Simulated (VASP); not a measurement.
# SrSnP (P4/nmm) in VASP: a series of runs

SrSnP is run at these levels: PBEsol; tasks: single point.

Program: VASP 6.6.1. These are calculated values, not measurements. Logs are shortened: lines on timing, memory, paths and dates and some standing lists are left out, and cuts for length are marked.

## 1. The cell of the first run

Symmetry: P4/nmm, No. 129, tetragonal system. The conventional cell has a = 4.232 Å, b = 4.232 Å, c = 8.710 Å, α = 90.00°, β = 90.00°, γ = 90.00°. Within 3.9 Å of Sr (site symmetry 4mm) lie 5 P at 2.94 to 2.99 Å and 5 Sn at 3.33 to 3.85 Å. Sn (site symmetry 4mm) has 1 P at 2.44 Å and 4 Sn at 3.13 Å within 3.2 Å. P (site symmetry 4mm) has 1 Sn at 2.44 Å and 5 Sr at 2.94 to 2.99 Å within 3.2 Å.

## 2. Single point, PBEsol (26.00 Å³/atom)

File INCAR:

```
  ALGO = Fast
  EDIFF = 1E-7
  ENCUT = 520
  GGA = PS
  ISIF = 2
  ISMEAR = 0
  LASPH = T
  LCHARG = F
  LREAL = F
  LWAVE = F
  NBANDS = 38
  NELM = 60
  PREC = Accurate
  SIGMA = 0.1
```

File KPOINTS:

```
k-points
0
Gamma
  8 8 4
```

File POSCAR:

```
SrSnP
1.0
    4.2322017448      0.0000000000      0.0000000000
    0.0000000000      4.2322017448      0.0000000000
    0.0000000000      0.0000000000      8.7098882748
Sr Sn P
2 2 2
Direct
    0.0000000000      0.5000000000      0.6694999759
    0.5000000000      0.0000000000      0.3305000241
    0.5000000000      0.0000000000      0.9480577635
    0.0000000000      0.5000000000      0.0519422365
    0.0000000000      0.5000000000      0.3318085802
    0.5000000000      0.0000000000      0.6681914198
```

Potentials or basis: VASP PAW PBE potentials, release 64 (Sr_sv, Sn_d, P).

Command:

```
> cat potpaw_PBE.64/Sr_sv/POTCAR potpaw_PBE.64/Sn_d/POTCAR potpaw_PBE.64/P/POTCAR > POTCAR
> mpirun -np 1 vasp_std > vasp.out
```

OUTCAR:

```text
EDIFF = 1E-7
   ENCUT = 520
   GGA = PS
   ISIF = 2
   ISMEAR = 0
   LASPH = T
   LREAL = F
   NELM = 60
   PREC = Accurate

 ion  position               nearest neighbor table
   1  0.000  0.500  0.669-   5 2.94   6 2.99   6 2.99   6 2.99   6 2.99   4 3.33   3 3.85   3 3.85
                             3 3.85   3 3.85   2 4.20   2 4.20   2 4.20   2 4.20
   2  0.500  0.000  0.331-   6 2.94   5 2.99   5 2.99   5 2.99   5 2.99   3 3.33   4 3.85   4 3.85
                             4 3.85   4 3.85   1 4.20   1 4.20   1 4.20   1 4.20
   3  0.500  0.000  0.948-   6 2.44   4 3.13   4 3.13   4 3.13   4 3.13   2 3.33   1 3.85   1 3.85
                             1 3.85   1 3.85
   4  0.000  0.500  0.052-   5 2.44   3 3.13   3 3.13   3 3.13   3 3.13   1 3.33   2 3.85   2 3.85
                             2 3.85   2 3.85
   5  0.000  0.500  0.332-   4 2.44   1 2.94   2 2.99   2 2.99   2 2.99   2 2.99
   6  0.500  0.000  0.668-   3 2.44   2 2.94   1 2.99   1 2.99   1 2.99   1 2.99

  LATTYP: Found a simple tetragonal cell.
 ALAT       =     4.2322017448
 C/A-ratio  =     2.0580040367

  Lattice vectors:

 A1 = (   4.2322017448,   0.0000000000,   0.0000000000)
 A2 = (   0.0000000000,   4.2322017448,   0.0000000000)
 A3 = (   0.0000000000,   0.0000000000,   8.7098882748)

Analysis of symmetry for initial positions (statically):
=====================================================================
 Subroutine PRICEL returns:
 Original cell was already a primitive cell.

 Routine SETGRP: Setting up the symmetry group for a
 simple tetragonal supercell.

 Subroutine GETGRP returns: Found 16 space group operations
 (whereof  8 operations were pure point group operations)
 out of a pool of 16 trial point group operations.

The static configuration has the point symmetry D_2d.
 The point group associated with its full space group is D_4h.

Analysis of symmetry for dynamics (positions and initial velocities):
=====================================================================
 Subroutine PRICEL returns:
 Original cell was already a primitive cell.

 Routine SETGRP: Setting up the symmetry group for a
 simple tetragonal supercell.

 Subroutine GETGRP returns: Found 16 space group operations
 (whereof  8 operations were pure point group operations)
 out of a pool of 16 trial point group operations.

The dynamic configuration has the point symmetry D_2d.
 The point group associated with its full space group is D_4h.

 Subroutine INISYM returns: Found 16 space group operations
 (whereof  8 operations are pure point group operations),
 and found     1 'primitive' translations

----------------------------------------------------------------------------------------

                                     Primitive cell

  volume of cell :     156.0074

  direct lattice vectors                    reciprocal lattice vectors
     4.232201745  0.000000000  0.000000000     0.236283632  0.000000000  0.000000000
     0.000000000  4.232201745  0.000000000     0.000000000  0.236283632  0.000000000
     0.000000000  0.000000000  8.709888275     0.000000000  0.000000000  0.114812035

  length of vectors
     4.232201745  4.232201745  8.709888275     0.236283632  0.236283632  0.114812035

  position of ions in fractional coordinates (direct lattice)
     0.000000000  0.500000000  0.669499976
     0.500000000  0.000000000  0.330500024
     0.500000000  0.000000000  0.948057764
     0.000000000  0.500000000  0.051942236
     0.000000000  0.500000000  0.331808580
     0.500000000  0.000000000  0.668191420

  ion indices of the primitive-cell ions
   primitive index   ion index
                 1           1
                 2           2
                 3           3
                 4           4
                 5           5
                 6           6

----------------------------------------------------------------------------------------

 KPOINTS: k-points

Automatic generation of k-mesh.
 Grid dimensions read from file:
 generate k-points for:    8    8    4

 Generating k-lattice:

  Cartesian coordinates                     Fractional coordinates (reciprocal lattice)
     0.029535454  0.000000000  0.000000000     0.125000000  0.000000000  0.000000000
     0.000000000  0.029535454  0.000000000     0.000000000  0.125000000  0.000000000
     0.000000000  0.000000000  0.028703009     0.000000000  0.000000000  0.250000000

  Length of vectors
     0.029535454  0.029535454  0.028703009

  Shift w.r.t. Gamma in fractional coordinates (k-lattice)
     0.000000000  0.000000000  0.000000000

 Subroutine IBZKPT returns following result:
 ===========================================

 Found     45 irreducible k-points:

 Following reciprocal coordinates:
            Coordinates               Weight
  0.000000  0.000000  0.000000      1.000000
  0.125000  0.000000  0.000000      4.000000
  0.250000  0.000000  0.000000      4.000000
  0.375000  0.000000  0.000000      4.000000
  0.500000  0.000000  0.000000      2.000000
  0.125000  0.125000  0.000000      4.000000
[... 16 lines left out ...]
  0.375000  0.125000  0.250000     16.000000
  0.500000  0.125000  0.250000      8.000000
 [... further k-points ...]
   k-points           NKPTS =     45   k-points in BZ     NKDIM =     45   number of bands    NBANDS=     38
   number of dos      NEDOS =    301   number of ions     NIONS =      6
   total plane-waves  NPLWV =  71680
   dimension x,y,z NGX =    32 NGY =   32 NGZ =   70
   dimension x,y,z NGXF=    64 NGYF=   64 NGZF=  140
   ions per type =               2   2   2
   NGX,Y,Z   is equivalent  to a cutoff of  12.57, 12.57, 13.36 a.u.
   NGXF,Y,Z  is equivalent  to a cutoff of  25.14, 25.14, 26.72 a.u.
 SYSTEM =  unknown system
   PREC   = accura    normal or accurate (medium, high low for compatibility)
   ISTART =      0    job   : 0-new  1-cont  2-samecut
   ICHARG =      2    charge: 1-file 2-atom 10-const
   ISPIN  =      1    spin polarized calculation?
   LNONCOLLINEAR =      F non collinear calculations
   LSORBIT =      F    spin-orbit coupling
   LASPH  =      T    aspherical Exc in radial PAW
   ENCUT  =  520.0 eV  38.22 Ry    6.18 a.u.   7.87  7.87 16.19*2*pi/ulx,y,z
   NELM   =     60;   NELMIN=  2; NELMDL= -5     # of ELM steps
   EDIFF  = 0.1E-06   stopping-criterion for ELM
   LREAL  =      F    real-space projection
   EDIFFG = 0.1E-05   stopping-criterion for IOM
   NSW    =      0    number of steps for IOM
   IBRION =     -1    ionic relax: 0-MD 1-quasi-New 2-CG
   NFREE  =      0    steps in history (QN), initial steepest desc. (CG)
   ISIF   =      2    stress and relaxation
   ISYM   =      2    0-nonsym 1-usesym 2-fastsym
   POTIM  = 0.5000    time-step for ionic-motion
   TEBEG  =    0.0;   TEEND  =   0.0 temperature during run
   PSTRESS=    0.0 pullay stress
   NELECT =      58.0000    total number of electrons
   NUPDOWN=      -1.0000    fix difference up-down
   EMIN   =  10.00;   EMAX   =-10.00  energy-range for DOS
   EFERMI =   0.00;   METHOD = LEGACY
   ISMEAR =     0;   SIGMA  =   0.10  broadening in eV -4-tet -1-fermi 0-gaus
   EFERMI_NEDOS =   21; number of points for ismear=-14 and -15
   IALGO  =     68    algorithm
   IMIX   =      4    mixing-type and parameters
     AMIX     =   0.40;   BMIX     =  1.00
     AMIX_MAG =   1.60;   BMIX_MAG =  1.00
  volume/ion in A,a.u.               =      26.00       175.47
  Fermi-wavevector in a.u.,A,eV,Ry     =   1.177161  2.224511 18.853690  1.385707
  Thomas-Fermi vector in A             =   2.313512
   LORBIT       =      0    0 simple, 1 ext, 2 COOP (PROOUT), +10 PAW based schemes
   GGA     = PS    functional components
   LHFCALC =     F    Hartree Fock is set to
   AEXX    =    0.0000 exact exchange contribution
   IVDW    =     0    specifies the selected vdW correction
   LEPSILON=     F    determine dielectric tensor
   LRPA    =     F    only Hartree local field effects (RPA)
 non-spin polarized calculation
 RMM-DIIS sequential band-by-band and
 Gauss-broadening in eV      SIGMA  =   0.10
  energy-cutoff  :      520.00
  volume of cell :      156.01
 maximum number of plane-waves:      4223
 NGX is ok and might be reduce to    32
   NGX = 15   NGY = 15   NGZ = 33

 number of electron      58.0000008 magnetization

 Free energy of the ion-electron system (eV)
  ---------------------------------------------------
  ext. energy  EPLUGINS =         0.00000000
  ---------------------------------------------------
  free energy    TOTEN  =       -28.18582112 eV

  energy without entropy =      -28.17639917  energy(sigma->0) =      -28.18111015

 E-fermi :   5.1553     XC(G=0):  -9.8187

 val. band max:        5.1409930095   @ k =   0.2500   0.1250   0.5000
 cond. band min:       5.1834599349   @ k =   0.0000   0.0000   0.0000
 fundamental gap:      0.0424669254
 Fermi energy:         5.1552671231

 k-point     1 :       0.0000    0.0000    0.0000
  band No.  band energies     occupation
      1     -29.3277      2.00000
      2     -29.3124      2.00000
      3     -16.4241      2.00000
      4     -16.3381      2.00000
      5     -16.2776      2.00000
      6     -16.2311      2.00000
[... 30 lines left out ...]
     37       9.6270      0.00000
     38       9.7729      0.00000

 k-point     2 :       0.1250    0.0000    0.0000
  band No.  band energies     occupation
      1     -29.3261      2.00000
      2     -29.3120      2.00000
      3     -16.4171      2.00000
      4     -16.3302      2.00000
      5     -16.2818      2.00000
      6     -16.2426      2.00000
[... 30 lines left out ...]
     37       9.5941      0.00000
     38       9.6268      0.00000

 k-point     3 :       0.2500    0.0000    0.0000
  band No.  band energies     occupation
      1     -29.3219      2.00000
      2     -29.3111      2.00000
      3     -16.3963      2.00000
      4     -16.3098      2.00000
      5     -16.2904      2.00000
      6     -16.2606      2.00000
[... 30 lines left out ...]
     37       9.8483      0.00000
[... 781 lines left out ...]
 k-point    23 :       0.3750    0.1250    0.2500
  band No.  band energies     occupation
      1     -29.3156      2.00000
      2     -29.3102      2.00000
      3     -16.3578      2.00000
      4     -16.3014      2.00000
      5     -16.2911      2.00000
      6     -16.2725      2.00000
[... 30 lines left out ...]
     37       9.8127      0.00000
     38      10.3787      0.00000

 k-point    24 :       0.5000    0.1250    0.2500
  band No.  band energies     occupation
      1     -29.3119      2.00000
      2     -29.3119      2.00000
      3     -16.3239      2.00000
      4     -16.3239      2.00000
      5     -16.2833      2.00000
      6     -16.2833      2.00000
[... 30 lines left out ...]
     37      10.3496      0.00000
     38      10.4538      0.00000

 [... further k-points ...]

------------------------ aborting loop because EDIFF is reached ----------------------------------------

  FORCE on cell =-STRESS in cart. coord.  units (eV):
  Direction    XX          YY          ZZ          XY          YZ          ZX
  --------------------------------------------------------------------------------------
  -------------------------------------------------------------------------------------
  Total        3.2766347      3.2766347      3.1647092      0.0000000      0.0000000      0.0000000
  in kB       33.6506376     33.6506376     32.5011770      0.0000000      0.0000000      0.0000000
  external PRESSURE =      33.2674840 kB  Pullay stress =       0.0000000 kB

 VOLUME and BASIS-vectors are now :
 -----------------------------------------------------------------------------
  energy-cutoff  :      520.00
  volume of cell :      156.01
      direct lattice vectors                 reciprocal lattice vectors
     4.232201745  0.000000000  0.000000000     0.236283632  0.000000000  0.000000000
     0.000000000  4.232201745  0.000000000     0.000000000  0.236283632  0.000000000
     0.000000000  0.000000000  8.709888275     0.000000000  0.000000000  0.114812035

 POSITION                                       TOTAL-FORCE (eV/Angst)
 -----------------------------------------------------------------------------------
      0.00000      2.11610      5.83127         0.000000     -0.000000      0.011309
      2.11610      0.00000      2.87862        -0.000000     -0.000000     -0.011309
      2.11610      0.00000      8.25748        -0.000000     -0.000000     -0.013149
      0.00000      2.11610      0.45241         0.000000     -0.000000      0.013149
      0.00000      2.11610      2.89002        -0.000000     -0.000000     -0.020403
      2.11610      0.00000      5.81987        -0.000000      0.000000      0.020403
 -----------------------------------------------------------------------------------
    total drift:                                0.000000      0.000000      0.000000

  FREE ENERGIE OF THE ION-ELECTRON SYSTEM (eV)
  ---------------------------------------------------
  free  energy   TOTEN  =       -28.1858211192 eV

  energy  without entropy=      -28.1763991742  energy(sigma->0) =      -28.18111015
```

Wall time 18 min (1 thread of Oxide Virtual Turin-like, shared host); peak memory 0.38 GiB.

What came out:

- Free energy: -28.1858 eV
- Pressure: 3.3 GPa
- Largest force: 0.020 eV/Å
- Band gap on the k mesh: zero (bands 29 and 30 overlap by 3.14 eV)

Forces in eV/Å, atoms in the order of the input:
```
Sr   0.000  0.000  0.011
Sr   0.000  0.000 -0.011
Sn   0.000  0.000 -0.013
Sn   0.000  0.000  0.013
P    0.000  0.000 -0.020
P    0.000  0.000  0.020
```

Levels at points of the mesh, in eV from the Fermi level:
| k point | band 27 | band 28 | band 29 | band 30 | band 31 | band 32 |
| --- | --- | --- | --- | --- | --- | --- |
| (0.00, 0.00, 0.00) | -0.38 | -0.38 | 0.03 | 0.03 | 0.95 | 2.02 |
| (0.50, 0.00, 0.00) | -1.64 | -1.64 | 1.47 | 1.47 | 1.62 | 1.62 |
| (0.50, 0.50, 0.00) | -1.51 | -1.51 | -1.50 | -1.50 | 2.65 | 2.65 |
| (0.00, 0.00, 0.50) | -0.64 | -0.64 | 0.65 | 0.65 | 0.75 | 1.08 |
| (0.50, 0.00, 0.50) | -1.66 | -1.66 | 1.64 | 1.64 | 2.07 | 2.07 |
| (0.50, 0.50, 0.50) | -1.73 | -1.73 | -0.49 | -0.49 | 0.75 | 0.75 |

Caveat: the cell stands under pressure; the PAW data sets were made with another functional, which shifts forces and pressure a little; spin-orbit coupling is left out, which moves the levels of the heavy elements.

(Part 1 of 2 ends here.)

The gap in the log of VASP goes by the Fermi energy; the results here count the filled bands.